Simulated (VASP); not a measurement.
# KHgF3 (Cmmm) in VASP: further runs

Runs on KHgF3. Level: PBEsol. Tasks: single point.

Program: VASP 6.6.1. These are calculated values, not measurements. Logs are shortened: lines on timing, memory, paths and dates and some standing lists are left out, and cuts for length are marked.

### 1 The cell of the first run

It takes space group Cmmm (No. 65, orthorhombic). The conventional cell has a = 6.501 Å, b = 6.521 Å, c = 4.604 Å, α = 90.00°, β = 90.00°, γ = 90.00°. K (site symmetry mmm) has 12 F at 3.25 to 3.26 Å and 8 Hg at 3.98 to 3.99 Å within 4.3 Å. Within 3.0 Å of Hg (site symmetry mmm) lie 6 F at 2.30 Å. F (site symmetry mmm) has 2 Hg at 2.30 Å within 3.0 Å. F (site symmetry 2/m) has 2 Hg at 2.30 Å within 3.0 Å.

### 2 Single point, PBEsol (19.52 Å³/atom)

Contents of INCAR:

```
SYSTEM = KHgF3
PREC     = Accurate       ! precision mode
ENCUT    = 520            ! plane-wave cutoff, eV
EDIFF    = 1E-6           ! SCF threshold, eV
ISMEAR   = 0              ! smearing method
SIGMA    = 0.02           ! smearing width, eV
LREAL    = .False.        ! projectors in reciprocal space
LASPH    = .True.         ! aspherical terms in the spheres
NELM     = 100            ! most SCF steps
ALGO     = Normal         ! electronic algorithm
ISIF     = 2              ! what is computed and relaxed
LWAVE    = .False.        ! write WAVECAR
LCHARG   = .True.         ! write CHGCAR
GGA      = PS             ! functional
LELF     = .True.         ! ELF
LVHAR    = .True.       
NBANDS   = 29             ! bands
```

Contents of KPOINTS:

```
regular mesh
0
Gamma
  8 8 8
  0 0 0
```

Contents of POSCAR:

```
KHgF3
1.0
    3.2506789305     -3.2603703910      0.0000000000
    3.2506789305      3.2603703910      0.0000000000
    0.0000000000      0.0000000000      4.6036102252
K Hg F
1 1 3
Direct
    0.0000000000      0.0000000000      0.5000000000
    0.5000000000      0.5000000000      0.0000000000
    0.5000000000      0.5000000000      0.5000000000
    0.5000000000      0.0000000000      0.0000000000
    0.0000000000      0.5000000000      0.0000000000
```

Potentials or basis: VASP PAW PBE potentials, release 64 (K_sv, Hg, F).

Launch:

```console
cat potpaw_PBE.64/K_sv/POTCAR potpaw_PBE.64/Hg/POTCAR potpaw_PBE.64/F/POTCAR > POTCAR
mpirun -np 1 vasp_std > vasp.out
```

OUTCAR:

```text
SYSTEM = KHgF3
   PREC = Accurate
   ENCUT = 520
   EDIFF = 1E-6
   ISMEAR = 0
   LREAL = .False.
   LASPH = .True.
   NELM = 100
   ISIF = 2
   GGA = PS

 ion  position               nearest neighbor table
   1  0.000  0.000  0.500-
   2  0.500  0.500  0.000-   3 2.30   3 2.30   5 2.30   4 2.30   4 2.30   5 2.30
   3  0.500  0.500  0.500-   2 2.30   2 2.30
   4  0.500  0.000  0.000-   2 2.30   2 2.30
   5  0.000  0.500  0.000-   2 2.30   2 2.30

  LATTYP: Found a base centered orthorhombic cell.
 ALAT       =     6.5013578610
 B/A-ratio  =     1.0029813650
 C/A-ratio  =     0.7080998037

  Lattice vectors:

 A1 = (   3.2506789305,  -3.2603703910,   0.0000000000)
 A2 = (   3.2506789305,   3.2603703910,   0.0000000000)
 A3 = (   0.0000000000,   0.0000000000,   4.6036102252)

Analysis of symmetry for initial positions (statically):
=====================================================================
 Subroutine PRICEL returns:
 Original cell was already a primitive cell.

 Routine SETGRP: Setting up the symmetry group for a
 base centered orthorhombic supercell.

 Subroutine GETGRP returns: Found  8 space group operations
 (whereof  8 operations were pure point group operations)
 out of a pool of  8 trial point group operations.

The static configuration has the point symmetry D_2h.

Analysis of symmetry for dynamics (positions and initial velocities):
=====================================================================
 Subroutine PRICEL returns:
 Original cell was already a primitive cell.

 Routine SETGRP: Setting up the symmetry group for a
 base centered orthorhombic supercell.

 Subroutine GETGRP returns: Found  8 space group operations
 (whereof  8 operations were pure point group operations)
 out of a pool of  8 trial point group operations.

The dynamic configuration has the point symmetry D_2h.

 Subroutine INISYM returns: Found  8 space group operations
 (whereof  8 operations are pure point group operations),
 and found     1 'primitive' translations

----------------------------------------------------------------------------------------

                                     Primitive cell

  volume of cell :      97.5820

  direct lattice vectors                    reciprocal lattice vectors
     3.250678930 -3.260370391  0.000000000     0.153814022 -0.153356809  0.000000000
     3.250678930  3.260370391  0.000000000     0.153814022  0.153356809  0.000000000
     0.000000000  0.000000000  4.603610225     0.000000000  0.000000000  0.217220823

  length of vectors
     4.604012228  4.604012228  4.603610225     0.217202818  0.217202818  0.217220823

  position of ions in fractional coordinates (direct lattice)
     0.000000000  0.000000000  0.500000000
     0.500000000  0.500000000  0.000000000
     0.500000000  0.500000000  0.500000000
     0.500000000  0.000000000  0.000000000
     0.000000000  0.500000000  0.000000000

  ion indices of the primitive-cell ions
   primitive index   ion index
                 1           1
                 2           2
                 3           3
                 4           4
                 5           5

----------------------------------------------------------------------------------------

 KPOINTS: regular mesh

Automatic generation of k-mesh.
 Grid dimensions read from file:
 generate k-points for:    8    8    8

 Generating k-lattice:

  Cartesian coordinates                     Fractional coordinates (reciprocal lattice)
     0.019226753 -0.019169601  0.000000000     0.125000000  0.000000000  0.000000000
     0.019226753  0.019169601  0.000000000     0.000000000  0.125000000  0.000000000
     0.000000000  0.000000000  0.027152603     0.000000000  0.000000000  0.125000000

  Length of vectors
     0.027150352  0.027150352  0.027152603

  Shift w.r.t. Gamma in fractional coordinates (k-lattice)
     0.000000000  0.000000000  0.000000000

 Subroutine IBZKPT returns following result:
 ===========================================

 Found    105 irreducible k-points:

 Following reciprocal coordinates:
            Coordinates               Weight
  0.000000  0.000000  0.000000      1.000000
  0.125000  0.000000  0.000000      4.000000
  0.250000  0.000000  0.000000      4.000000
  0.375000  0.000000  0.000000      4.000000
  0.500000  0.000000  0.000000      2.000000
  0.125000  0.125000  0.000000      2.000000
[... 16 lines left out ...]
  0.125000  0.000000  0.125000      8.000000
  0.250000  0.000000  0.125000      8.000000
 [... further k-points ...]
   k-points           NKPTS =    105   k-points in BZ     NKDIM =    105   number of bands    NBANDS=     29
   number of dos      NEDOS =    301   number of ions     NIONS =      5
   total plane-waves  NPLWV =  46656
   dimension x,y,z NGX =    36 NGY =   36 NGZ =   36
   dimension x,y,z NGXF=    72 NGYF=   72 NGZF=   72
   ions per type =               1   1   3
   NGX,Y,Z   is equivalent  to a cutoff of  13.00, 13.00, 13.00 a.u.
   NGXF,Y,Z  is equivalent  to a cutoff of  26.00, 26.00, 26.00 a.u.
 SYSTEM =  KHgF3
   PREC   = accura    normal or accurate (medium, high low for compatibility)
   ISTART =      0    job   : 0-new  1-cont  2-samecut
   ICHARG =      2    charge: 1-file 2-atom 10-const
   ISPIN  =      1    spin polarized calculation?
   LNONCOLLINEAR =      F non collinear calculations
   LSORBIT =      F    spin-orbit coupling
   LASPH  =      T    aspherical Exc in radial PAW
   ENCUT  =  520.0 eV  38.22 Ry    6.18 a.u.   8.56  8.56  8.56*2*pi/ulx,y,z
   NELM   =    100;   NELMIN=  2; NELMDL= -5     # of ELM steps
   EDIFF  = 0.1E-05   stopping-criterion for ELM
   LREAL  =      F    real-space projection
   EDIFFG = 0.1E-04   stopping-criterion for IOM
   NSW    =      0    number of steps for IOM
   IBRION =     -1    ionic relax: 0-MD 1-quasi-New 2-CG
   NFREE  =      0    steps in history (QN), initial steepest desc. (CG)
   ISIF   =      2    stress and relaxation
   ISYM   =      2    0-nonsym 1-usesym 2-fastsym
   POTIM  = 0.5000    time-step for ionic-motion
   TEBEG  =    0.0;   TEEND  =   0.0 temperature during run
   PSTRESS=    0.0 pullay stress
   NELECT =      42.0000    total number of electrons
   NUPDOWN=      -1.0000    fix difference up-down
   EMIN   =  10.00;   EMAX   =-10.00  energy-range for DOS
   EFERMI =   0.00;   METHOD = LEGACY
   ISMEAR =     0;   SIGMA  =   0.02  broadening in eV -4-tet -1-fermi 0-gaus
   EFERMI_NEDOS =   21; number of points for ismear=-14 and -15
   IALGO  =     38    algorithm
   IMIX   =      4    mixing-type and parameters
     AMIX     =   0.40;   BMIX     =  1.00
     AMIX_MAG =   1.60;   BMIX_MAG =  1.00
  volume/ion in A,a.u.               =      19.52       131.70
  Fermi-wavevector in a.u.,A,eV,Ry     =   1.236046  2.335789 20.787123  1.527810
  Thomas-Fermi vector in A             =   2.370671
   LORBIT       =      0    0 simple, 1 ext, 2 COOP (PROOUT), +10 PAW based schemes
   GGA     = PS    functional components
   LHFCALC =     F    Hartree Fock is set to
   AEXX    =    0.0000 exact exchange contribution
   IVDW    =     0    specifies the selected vdW correction
   LEPSILON=     F    determine dielectric tensor
   LRPA    =     F    only Hartree local field effects (RPA)
 non-spin polarized calculation
 Gauss-broadening in eV      SIGMA  =   0.02
  energy-cutoff  :      520.00
  volume of cell :       97.58
 maximum number of plane-waves:      2657
 NGX is ok and might be reduce to    36
   NGX = 17   NGY = 17   NGZ = 17

 number of electron      42.0000044 magnetization

 Free energy of the ion-electron system (eV)
  ---------------------------------------------------
  ext. energy  EPLUGINS =         0.00000000
  ---------------------------------------------------
  free energy    TOTEN  =       -17.09659566 eV

  energy without entropy =      -17.09659566  energy(sigma->0) =      -17.09659566

 E-fermi :  -1.2585     XC(G=0):  -8.5957

 val. band max:       -1.4631661460   @ k =   0.5000   0.5000   0.5000
 cond. band min:      -1.0475610378   @ k =   0.0000   0.0000   0.0000
 fundamental gap:      0.4156051082
 Fermi energy:        -1.2584652162

 k-point     1 :       0.0000    0.0000    0.0000
  band No.  band energies     occupation
      1     -29.7476      2.00000
      2     -22.6144      2.00000
      3     -22.3892      2.00000
      4     -22.3886      2.00000
      5     -13.2607      2.00000
      6     -13.2605      2.00000
[... 21 lines left out ...]
     28       8.0833      0.00000
     29       8.8654      0.00000

 k-point     2 :       0.1250    0.0000    0.0000
  band No.  band energies     occupation
      1     -29.7472      2.00000
      2     -22.6041      2.00000
      3     -22.3895      2.00000
      4     -22.3889      2.00000
      5     -13.2631      2.00000
      6     -13.2596      2.00000
[... 21 lines left out ...]
     28       8.0922      0.00000
     29       8.9053      0.00000

 k-point     3 :       0.2500    0.0000    0.0000
  band No.  band energies     occupation
      1     -29.7464      2.00000
      2     -22.5799      2.00000
      3     -22.3899      2.00000
      4     -22.3887      2.00000
      5     -13.2692      2.00000
      6     -13.2571      2.00000
[... 21 lines left out ...]
     28       8.1198      0.00000
     29       9.0168      0.00000

 k-point     4 :       0.3750    0.0000    0.0000
  band No.  band energies     occupation
      1     -29.7455      2.00000
      2     -22.5548      2.00000
      3     -22.3900      2.00000
      4     -22.3882      2.00000
      5     -13.2752      2.00000
      6     -13.2547      2.00000
[... 597 lines left out ...]
     28       8.0919      0.00000
     29       8.9067      0.00000

 k-point    23 :       0.1250    0.0000    0.1250
  band No.  band energies     occupation
      1     -29.7469      2.00000
      2     -22.5938      2.00000
      3     -22.3898      2.00000
      4     -22.3887      2.00000
      5     -13.2643      2.00000
      6     -13.2605      2.00000
[... 21 lines left out ...]
     28       8.0827      0.00000
     29       8.7336      0.00000

 k-point    24 :       0.2500    0.0000    0.1250
  band No.  band energies     occupation
      1     -29.7460      2.00000
      2     -22.5690      2.00000
      3     -22.3900      2.00000
      4     -22.3885      2.00000
      5     -13.2701      2.00000
      6     -13.2600      2.00000
[... 21 lines left out ...]
     28       8.1024      0.00000
     29       8.7583      0.00000

 [... further k-points ...]
[... 5 lines left out ...]
  --------------------------------------------------------------------------------------
  -------------------------------------------------------------------------------------
  Total       -1.6139521     -1.6425147     -1.6256456      0.0000000      0.0000000      0.0000000
  in kB      -26.4991332    -26.9680960    -26.6911253      0.0000000      0.0000000      0.0000000
  external PRESSURE =     -26.7194515 kB  Pullay stress =       0.0000000 kB

 VOLUME and BASIS-vectors are now :
 -----------------------------------------------------------------------------
  energy-cutoff  :      520.00
  volume of cell :       97.58
      direct lattice vectors                 reciprocal lattice vectors
     3.250678930 -3.260370391  0.000000000     0.153814022 -0.153356809  0.000000000
     3.250678930  3.260370391  0.000000000     0.153814022  0.153356809  0.000000000
     0.000000000  0.000000000  4.603610225     0.000000000  0.000000000  0.217220823

 POSITION                                       TOTAL-FORCE (eV/Angst)
 -----------------------------------------------------------------------------------
      0.00000      0.00000      2.30181        -0.000000      0.000000      0.000000
      3.25068      0.00000      0.00000         0.000000      0.000000      0.000000
      3.25068      0.00000      2.30181         0.000000     -0.000000      0.000000
      1.62534     -1.63019      0.00000        -0.000000     -0.000000      0.000000
      1.62534      1.63019      0.00000        -0.000000     -0.000000      0.000000
 -----------------------------------------------------------------------------------
    total drift:                                0.000000      0.000000     -0.000000

  FREE ENERGIE OF THE ION-ELECTRON SYSTEM (eV)
  ---------------------------------------------------
  free  energy   TOTEN  =       -17.0965956618 eV

  energy  without entropy=      -17.0965956618  energy(sigma->0) =      -17.09659566
```

Run time: 4.3 min. Hardware: 1 thread of Intel Xeon Platinum 8259CL at 2.50GHz (Skylake/Cascade Lake), shared host; peak memory 0.4 GiB.

Results:

```
Free energy            : -17.0966 eV
Pressure               : -2.7 GPa
Band gap on the k mesh : 0.42 eV (least direct gap 2.63 eV)
```

Caveat: the PAW data sets were made with another functional, which shifts forces and pressure a little; spin-orbit coupling is left out, which moves the levels of the heavy elements. A k mesh can miss the band edges.

### 3 Single point, PBEsol (20.25 Å³/atom)

This run uses another cell than the first one, of 20.25 Å³/atom.

Contents of INCAR:

```
SYSTEM = KHgF3
PREC = Accurate
ENCUT = 520
EDIFF = 1E-7
ISMEAR = 0
SIGMA = 0.02
LREAL = .FALSE.
LASPH = .TRUE.
NELM = 60
ALGO = Normal
ISIF = 2
LWAVE = .FALSE.
LCHARG = .TRUE.
GGA = PS
LELF = .TRUE.
LVHAR = .TRUE.
NBANDS = 29
```

Contents of KPOINTS:

```
Automatic mesh
0
G
  8 8 8
  0 0 0
```

Changes to POSCAR since step 2:

```diff
@@ -2,5 +2,5 @@
 1.0
-    3.2506789305     -3.2603703910      0.0000000000
-    3.2506789305      3.2603703910      0.0000000000
-    0.0000000000      0.0000000000      4.6036102252
+    3.2910641647     -3.3008760283      0.0000000000
+    3.2910641647      3.3008760283      0.0000000000
+    0.0000000000      0.0000000000      4.6608037780
 K Hg F
```

Potentials or basis: VASP PAW PBE potentials, release 64 (K_sv, Hg, F).

Launch:

```console
cat potpaw_PBE.64/K_sv/POTCAR potpaw_PBE.64/Hg/POTCAR potpaw_PBE.64/F/POTCAR > POTCAR
mpirun -np 1 vasp_std > vasp.out
```

It took 3.9 min on 1 thread of Intel Xeon Platinum 8259CL at 2.50GHz (Skylake/Cascade Lake), shared host; peak memory 0.42 GiB.

Results (log left out):

| Quantity | Value |
| --- | --- |
| Free energy | -17.0233 eV |
| Pressure | -4.2 GPa |
| Band gap on the k mesh | 0.44 eV (least direct gap 2.40 eV) |

Levels at points of the mesh, in eV from the valence-band top:
| k point | band 19 | band 20 | band 21 | band 22 | band 23 | band 24 |
| --- | --- | --- | --- | --- | --- | --- |
| (0.00, 0.00, 0.00) | -1.97 | -1.97 | -1.96 | 0.44 | 6.53 | 7.78 |
| (0.50, 0.00, 0.00) | -1.99 | -1.68 | -1.68 | 2.89 | 5.81 | 8.33 |
| (0.50, 0.50, 0.00) | -1.70 | -1.67 | 0.00 | 4.12 | 7.21 | 7.21 |
| (0.00, 0.00, 0.50) | -1.99 | -1.68 | -1.68 | 2.89 | 5.81 | 8.33 |
| (0.50, 0.00, 0.50) | -1.70 | -1.67 | 0.00 | 4.12 | 7.21 | 7.21 |
| (0.50, 0.50, 0.50) | -1.66 | 0.00 | 0.00 | 5.27 | 6.76 | 6.77 |

Caveat: the cell stands under tension; the PAW data sets were made with another functional, which shifts forces and pressure a little; spin-orbit coupling is left out, which moves the levels of the heavy elements. A k mesh can miss the band edges.
